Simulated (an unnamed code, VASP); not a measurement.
# Cross-check of SiO2 (SiO2 (P3_121)) between VASP and the unnamed code

Wanted: the spread between two codes on one cell, functional and k mesh. The cell is taken from a series of runs on this material, whose earlier steps may have relaxed or scaled it; both programs get it as it stands.

Main program and level: unnamed code; plane waves, with VASP 6.6.1 beside it; single point at r2SCAN.

## Step 1: Starting point

The cell holds 36 atoms: 12 Si and 24 O. Cell: a = 7.318 Å, b = 7.318 Å, c = 9.842 Å, α = 70.4°, β = 70.4°, γ = 71.2°.

## Step 2: unnamed code: relaxation, r2SCAN

The unnamed code runs on its PAW soft_1 files.

This run makes the geometry at which the two programs are then compared.

The input, input.yaml:

```yaml
crystal:
  lattice:
    - [-2.4605510387, 4.2617994137, 5.4165347777]
    - [4.9211020774, 0.0, 5.4165347777]
    - [4.9211020774, 8.5235988273, 0.0]
  atoms:
    - { symbol: Si, position: [0.0, 0.0, 0.2655143577] }
    - { symbol: Si, position: [0.5, 0.5, 0.0155143577] }
    - { symbol: Si, position: [0.0678189756, 0.5988476911, 0.2005761544] }
    - { symbol: Si, position: [0.5678189756, 0.0988476911, 0.4505761544] }
    - { symbol: Si, position: [0.4321810244, 0.9011523089, 0.2839094878] }
    - { symbol: Si, position: [0.9321810244, 0.4011523089, 0.0339094878] }
    - { symbol: O, position: [0.4643795921, 0.3202046451, 0.4744167026] }
    - { symbol: O, position: [0.9643795921, 0.8202046451, 0.2244167026] }
    - { symbol: O, position: [0.1934778104, 0.9244397601, 0.3311736214] }
    - { symbol: O, position: [0.6934778104, 0.4244397601, 0.0811736214] }
    - { symbol: O, position: [0.0190189533, 0.4322319505, 0.3559714982] }
    - { symbol: O, position: [0.5190189533, 0.9322319505, 0.1059714982] }
    - { symbol: O, position: [0.0356204079, 0.1797953549, 0.1167088212] }
    - { symbol: O, position: [0.5356204079, 0.6797953549, 0.3667088211] }
    - { symbol: O, position: [0.4809810467, 0.0677680495, 0.3315969502] }
    - { symbol: O, position: [0.9809810467, 0.5677680495, 0.0815969502] }
    - { symbol: O, position: [0.3065221896, 0.5755602399, 0.1401324066] }
    - { symbol: O, position: [0.8065221896, 0.0755602399, 0.3901324066] }
    - { symbol: Si, position: [0.0, 0.0, 0.7655143577] }
    - { symbol: Si, position: [0.5, 0.5, 0.5155143577] }
    - { symbol: Si, position: [0.0678189756, 0.5988476911, 0.7005761544] }
    - { symbol: Si, position: [0.5678189756, 0.0988476911, 0.9505761544] }
    - { symbol: Si, position: [0.4321810244, 0.9011523089, 0.7839094878] }
    - { symbol: Si, position: [0.9321810244, 0.4011523089, 0.5339094878] }
    - { symbol: O, position: [0.4643795921, 0.3202046451, 0.9744167026] }
    - { symbol: O, position: [0.9643795921, 0.8202046451, 0.7244167026] }
    - { symbol: O, position: [0.1934778104, 0.9244397601, 0.8311736214] }
    - { symbol: O, position: [0.6934778104, 0.4244397601, 0.5811736214] }
    - { symbol: O, position: [0.0190189533, 0.4322319505, 0.8559714982] }
    - { symbol: O, position: [0.5190189533, 0.9322319505, 0.6059714982] }
    - { symbol: O, position: [0.0356204079, 0.1797953549, 0.6167088212] }
    - { symbol: O, position: [0.5356204079, 0.6797953549, 0.8667088212] }
    - { symbol: O, position: [0.4809810467, 0.0677680495, 0.8315969502] }
    - { symbol: O, position: [0.9809810467, 0.5677680495, 0.5815969502] }
    - { symbol: O, position: [0.3065221896, 0.5755602399, 0.6401324066] }
    - { symbol: O, position: [0.8065221896, 0.0755602399, 0.8901324066] }
basis:
  ecutwfc: 500
  xc_grid: 2
hamiltonian:
  xc: r2scan
  pseudopotentials: { kind: paw, paw: { folder: soft_1 } }
kpoints:
  mp_grid: { grid: [1, 1, 1], shift: [0.25, 0.25, 0.25] }
scf:
  occupations: { method: fermi_dirac, width: 0.01 }
  max_iter: 80
output:
  forces: true
relax:
  f_tol: 0.01
  max_steps: 120
  random_displacement: { amplitude: 0.08, seed: 7654 }
checkpoint:
  write: "../pristine.rattled.run"
  compress: false
  write_wavefunctions: false
  write_every: 100000
```

Run with:

```console
> dft run input.yaml --threads 4 --pin off --max-ram 7536MiB --backend cpu --events-out ev --progress --plain --runs-dir out
```

Numbers of over 12 decimals in the logs are rounded to 6 here.

What it wrote:

```text
Engine: dft, aarch64-unknown-linux-gnu
Pseudopotentials: kind: paw
Pseudopotential: Si, paw, valence charge 4, recommended cutoff 500 eV (meta_gga), soft_1/Si.paw
Pseudopotential: O, paw, valence charge 6, recommended cutoff 500 eV (meta_gga), soft_1/O.paw
Functional definition: r2SCAN
  parameter k0 = 0.174
  parameter k1 = 0.065
  parameter a1 = 4.9479
  exchange = r2scan_x(k0 = k0, k1 = k1, a1 = a1)
  correlation = r2scan_c
Crystal: 36 atoms, lattice volume = 454.399 Å³
Basis set: ecut = 500 eV, 11545 PW (Γ), exchange–correlation on 108×108×144 points (8 copies of the dense FFT grid, shifted against one another)
Bands: 132, of which v1, the nominal top of the filled ones, is band 96 counted from 1 (95 counted from 0)
Symmetry: 1 space group operations
k-points: 1
Non-local potential: Si, projectors of the file, l = 0: 2, l = 1: 2, l = 2: 1
Non-local potential: O, projectors of the file, l = 0: 2, l = 1: 2, l = 2: 1
PAW form: soft (Blöchl's): semilocal exchange-correlation on the pseudo side does not see the compensation charge
PAW frozen core: Si, regenerated for the run's functional (the file was generated under x = pbe(κ = 0.804, μ = 0.219515), c = pbe(β = 0.066725))
PAW frozen core: O, regenerated for the run's functional (the file was generated under x = pbe(κ = 0.804, μ = 0.219515), c = pbe(β = 0.066725))
PAW one-centre angular grid: Si, 302 points (default); XC on 160 Gauss nodes
PAW one-centre angular grid: O, 302 points (default); XC on 160 Gauss nodes
Initial density: superposition of atomic densities (chi_scale 0.1, normalization cell, long waves kept (reshape's long-wave potential 0.07 eV rms))
Initial wavefunctions: pseudopotential atomic-orbital guess
Functional: x = r2scan, c = r2scan; τ floored in thin density (d = 2e-4 eV/Å³)
SCF iter   1: F=—  HF=-21373.244210 eV  |F-HF|=—  |Δ(HF+E_count)|=         —  Δρ=1.33e-1  dr2=7.37e1  dr2_τ=8.49e0  ethr=3.10e-3  ⟨swp⟩=6.0  Hψ=590  notcnv=0  defer=14
preconditioner: auto → Resta (q_TF=auto, 2.363 Å⁻¹)  ε∞=2.6  [insulator: Δε(μ)=7.843 eV  Ē_g=19.219 eV  σ=0.010 eV  W_gap=1.00  n_scr=102 (ndim 8)  ℏωp=24.1 eV  f_vac=0.005  D(μ)=0.00/eV (n_scr^D=0)  ε∞_Penn≈2.6]
SCF iter   2: F=—  HF=-21355.968103 eV  |F-HF|=—  |Δ(HF+E_count)|=    1.73e1  Δρ=4.45e-2  dr2=4.46e0  dr2_τ=1.50e0  ethr=3.10e-3  ⟨swp⟩=4.0  Hψ=328  notcnv=0  defer=32
SCF iter   3: F=—  HF=-21357.469928 eV  |F-HF|=—  |Δ(HF+E_count)|=    1.50e0  Δρ=2.20e-2  dr2=1.19e0  dr2_τ=8.61e-2  ethr=2.32e-3  ⟨swp⟩=3.0  Hψ=108  notcnv=0  defer=11
automatic band count: iteration 3 solves 111 bands in place of 132: the levels show a gap, and the empty bands left out lie too high to hold charge; the band table lists the bands solved (type scf.n_extra_bands for more)
SCF iter   4: F=—  HF=-21357.706677 eV  |F-HF|=—  |Δ(HF+E_count)|=   2.37e-1  Δρ=2.84e-3  dr2=2.45e-2  dr2_τ=3.75e-3  ethr=6.21e-4  ⟨swp⟩=5.0  Hψ=205  notcnv=0  defer=11
SCF iter   5: F=—  HF=-21357.707488 eV  |F-HF|=—  |Δ(HF+E_count)|=   8.11e-4  Δρ=1.12e-3  dr2=3.89e-3  dr2_τ=5.88e-4  ethr=1.28e-5  ⟨swp⟩=4.0  Hψ=233  notcnv=0  defer=11
SCF iter   6: F=—  HF=-21357.708657 eV  |F-HF|=—  |Δ(HF+E_count)|=   1.17e-3  Δρ=3.43e-4  dr2=4.33e-4  dr2_τ=3.54e-5  ethr=2.03e-6  ⟨swp⟩=2.0  Hψ=182  notcnv=0  defer=11
SCF iter   7: F=—  HF=-21357.708553 eV  |F-HF|=—  |Δ(HF+E_count)|=   1.04e-4  Δρ=1.27e-4  dr2=5.58e-5  dr2_τ=5.32e-6  ethr=2.26e-7  ⟨swp⟩=2.0  Hψ=196  notcnv=0  defer=11
SCF iter   8: F=—  HF=-21357.708561 eV  |F-HF|=—  |Δ(HF+E_count)|=   7.89e-6  Δρ=2.95e-5  dr2=3.18e-6  dr2_τ=2.93e-7  ethr=2.91e-8  ⟨swp⟩=2.0  Hψ=196  notcnv=0  defer=11
SCF iter   9: F=-21357.708562 eV  HF=-21357.708562 eV  |F-HF|=5.65e-8  |Δ(HF+E_count)|=   1.29e-6  Δρ=7.23e-6  dr2=1.90e-7  dr2_τ=2.52e-8  ethr=1.30e-9  ⟨swp⟩=5.0  Hψ=444  notcnv=0
SCF 1 converged in 9 iterations: F = -21357.708562 eV  dr2 = 1.90e-7
  greatest PAW one-centre occupation: 0.879 electrons in one spin orbital (limit 2), on the O atom at site 13 (counted from 0), in its partial waves of l = 0
relax step   1: F+E_penalty+E_count = -21357.70856216 eV  Δ(F+E_penalty+E_count) = +0.000e0 eV  max|allowed force component| = 6.858e0 eV/Å  Δτ_max = 0.0000 Å  (9 SCF iters, dr2 threshold 2.50e-6 eV, accepted)
[...]
relax step   4: F+E_penalty+E_count = -21361.19157726 eV  Δ(F+E_penalty+E_count) = -7.711e-3 eV  max|allowed force component| = 6.593e-3 eV/Å  Δτ_max = 0.0312 Å  (8 SCF iters, dr2 threshold 3.20e-7 eV, accepted)
[...]
relax step   5: F+E_penalty+E_count = -21361.19157728 eV  Δ(F+E_penalty+E_count) = -1.227e-8 eV  max|allowed force component| = 6.609e-3 eV/Å  Δτ_max = 0.0000 Å  (2 SCF iters, accepted)
iter 1 solved again at ethr=9.47e-12 eV; its pass at ethr=3.10e-3 eV (dr2=1.82e-8 eV) is discarded
SCF iter   1: F=—  HF=-21361.191577 eV  |F-HF|=—  |Δ(HF+E_count)|=         —  Δρ=2.29e-6  dr2=1.82e-8  dr2_τ=1.19e-9  ethr=9.47e-12  ⟨swp⟩=1.0  Hψ=538  notcnv=0  defer=30
preconditioner: auto → Resta (q_TF=auto, 2.363 Å⁻¹)  ε∞=2.8  [insulator: Δε(μ)=7.141 eV  Ē_g=18.099 eV  σ=0.010 eV  W_gap=1.00  n_scr=102 (ndim 8)  ℏωp=24.1 eV  f_vac=0.113  D(μ)=0.00/eV (n_scr^D=0)  ε∞_Penn≈2.8]
SCF iter   2: F=-21361.191577 eV  HF=-21361.191577 eV  |F-HF|=1.78e-10  |Δ(HF+E_count)|=   1.36e-9  Δρ=1.21e-6  dr2=5.40e-9  dr2_τ=3.58e-10  ethr=9.47e-12  ⟨swp⟩=3.0  Hψ=304  notcnv=0
SCF 6 converged in 2 iterations: F = -21361.191577 eV  dr2 = 5.40e-9
SCF converged after 2 iterations
Free energy (F): -21361.191577 eV
Harris-Foulkes:  -21361.191577 eV  (|F-HF|=1.78e-10)
Internal energy: -21361.191577 eV  (E = F + TS)
E sigma→0 (E₀):  -21361.191577 eV
Fermi energy:    5.566498 eV
--- Per-component energies (eV) ---
  E_band       = -973.059308
  E_kinetic    = 4701.577175
  E_local      = -11734.033463  (includes V_loc(G=0)·N_el)
  E_nonlocal   = 1495.761912
  E_hartree    = 4308.426331
  E_xc         = -2361.083621
  E_vxc        = -3111.989401  (∫ρ·V_xc dr)
  E_paw        = -10202.745152  (= ΣΔE_a)
  E_vpaw       = -1135.913351  (= ΣTr[D̂ρ^β])
  E_aug_tail   = 0.006894  (compensation charges beyond the density's cutoff)
  E_vtau       = 194.678000  (kinetic-family band-sum trace: ∫τ·v_τ [+ j·A + Jᵃ·Aᵃ] dr)
  E_ewald      = -7567.417869
  E_core_change = -1.683784  (= ΣΔE_core)
  E_smearing   = -0.000000  (= −TS)
  E_closure    = 0.000000  (closes the sum)
  Σ components = -21361.191577   (vs F -21361.191577, Δ=0.00e0)
--- Forces (eV/Å), atoms counted from 1 ---
  atom   1  Si    -0.00039913     0.00077552    -0.00045106
  atom   2  Si    -0.00222902     0.00112780    -0.00116444
  atom   3  Si    -0.00148741     0.00111773     0.00082665
  atom   4  Si     0.00060305     0.00177860    -0.00124753
  atom   5  Si     0.00006936     0.00109141     0.00125798
  atom   6  Si     0.00054376    -0.00040031     0.00357753
  atom   7  O      0.00044149    -0.00654823    -0.00059675
  atom   8  O     -0.00000845    -0.00616422     0.00206994
  atom   9  O      0.00062579     0.00421297    -0.00401637
  atom  10  O      0.00143238     0.00047571    -0.00243149
  atom  11  O     -0.00259280     0.00368226     0.00165756
  atom  12  O     -0.00034840    -0.00130244    -0.00156951
  atom  13  O     -0.00166107     0.00060653     0.00187678
  atom  14  O     -0.00033931     0.00006793     0.00235900
  atom  15  O      0.00315188    -0.00547140     0.00106063
  atom  16  O      0.00214213    -0.00263031    -0.00181776
  atom  17  O     -0.00191946     0.00396365    -0.00080513
  atom  18  O     -0.00222345     0.00416837    -0.00217501
  atom  19  Si     0.00231943     0.00119486    -0.00134851
  atom  20  Si    -0.00102743     0.00147524     0.00044126
  atom  21  Si     0.00125623     0.00098147     0.00042963
  atom  22  Si    -0.00182287     0.00117498    -0.00233505
  atom  23  Si     0.00021707     0.00196774     0.00223659
  atom  24  Si    -0.00092569     0.00071629     0.00271645
[...]
atom  29  O     -0.00398526     0.00386742     0.00355390
  atom  30  O     -0.00043068    -0.00071641     0.00006950
  atom  31  O     -0.00073017     0.00019063     0.00085416
  atom  32  O     -0.00023290    -0.00061634     0.00193685
  atom  33  O      0.00534102    -0.00499798    -0.00183110
  atom  34  O      0.00662272    -0.00500045    -0.00396359
  atom  35  O     -0.00252200     0.00118540     0.00074575
  atom  36  O     -0.00022999     0.00336695    -0.00079741
  max |Σ_I F_I| component: 3.72e-3 eV/Å
--- Relaxed structure (5 steps of the walk, 5 accepted, 0 SCFs on fresh bases) ---
  F+E_penalty+E_count = -21361.19157728 eV   max|allowed force component| = 6.609e-3 eV/Å
  atoms:
    - { symbol: Si, position: [0.00139952, 0.000231571, 0.265639] }
    - { symbol: Si, position: [0.501154, 0.499909, 0.016035] }
    - { symbol: Si, position: [0.068876, 0.599089, 0.200830] }
    - { symbol: Si, position: [0.569448, 0.098858, 0.451084] }
    - { symbol: Si, position: [0.433709, 0.901167, 0.284387] }
    - { symbol: Si, position: [0.933193, 0.401350, 0.034247] }
    - { symbol: O, position: [0.465944, 0.320076, 0.475165] }
    - { symbol: O, position: [0.965546, 0.820430, 0.224700] }
    - { symbol: O, position: [0.195020, 0.924708, 0.331081] }
    - { symbol: O, position: [0.694502, 0.424443, 0.081831] }
    - { symbol: O, position: [0.019906, 0.432521, 0.356182] }
    - { symbol: O, position: [0.521383, 0.932059, 0.106532] }
    - { symbol: O, position: [0.036869, 0.179998, 0.116819] }
    - { symbol: O, position: [0.536678, 0.679777, 0.367408] }
    - { symbol: O, position: [0.482228, 0.067651, 0.332390] }
    - { symbol: O, position: [0.982171, 0.567977, 0.081796] }
    - { symbol: O, position: [0.307591, 0.575748, 0.140457] }
    - { symbol: O, position: [0.808076, 0.075926, 0.390283] }
    - { symbol: Si, position: [0.00156943, 0.000176295, 0.765620] }
    - { symbol: Si, position: [0.501361, 0.499995, 0.516228] }
    - { symbol: Si, position: [0.069182, 0.598954, 0.700913] }
    - { symbol: Si, position: [0.569567, 0.098700, 0.951075] }
    - { symbol: Si, position: [0.433799, 0.900987, 0.784336] }
    - { symbol: Si, position: [0.933651, 0.401328, 0.534149] }
    - { symbol: O, position: [0.465701, 0.319923, 0.975072] }
    - { symbol: O, position: [0.965819, 0.820393, 0.724591] }
    - { symbol: O, position: [0.195076, 0.924601, 0.831223] }
    - { symbol: O, position: [0.694915, 0.424732, 0.581767] }
    - { symbol: O, position: [0.019560, 0.432612, 0.856282] }
    - { symbol: O, position: [0.521173, 0.932098, 0.606453] }
    - { symbol: O, position: [0.037149, 0.179922, 0.616792] }
    - { symbol: O, position: [0.536896, 0.679516, 0.867149] }
    - { symbol: O, position: [0.482575, 0.067300, 0.832339] }
    - { symbol: O, position: [0.983085, 0.567785, 0.581570] }
    - { symbol: O, position: [0.307965, 0.575370, 0.640978] }
    - { symbol: O, position: [0.808185, 0.075871, 0.890238] }
```

Run time: 56 s. Hardware: 4 threads of Arm Neoverse N1, shared host; peak memory 0.8 GiB.

The column dr2 measures how far the density is from self-consistency, as an energy; F and HF (Harris–Foulkes) agree once it is small.

[end of part 1 of 2]

[Lines on the potential files, build, host, timing and source positions are cut from VASP's logs without a mark.]

[Logs are printed without paths, hosts, clocks, repeated set-up lines and the standing remarks that a program may print on its own settings, such as how far it seeks lower states.]

[Hosts, paths, dates, database ids (printed as entryN), source tags and the programs' standing remarks are cut or masked in the printed files.]
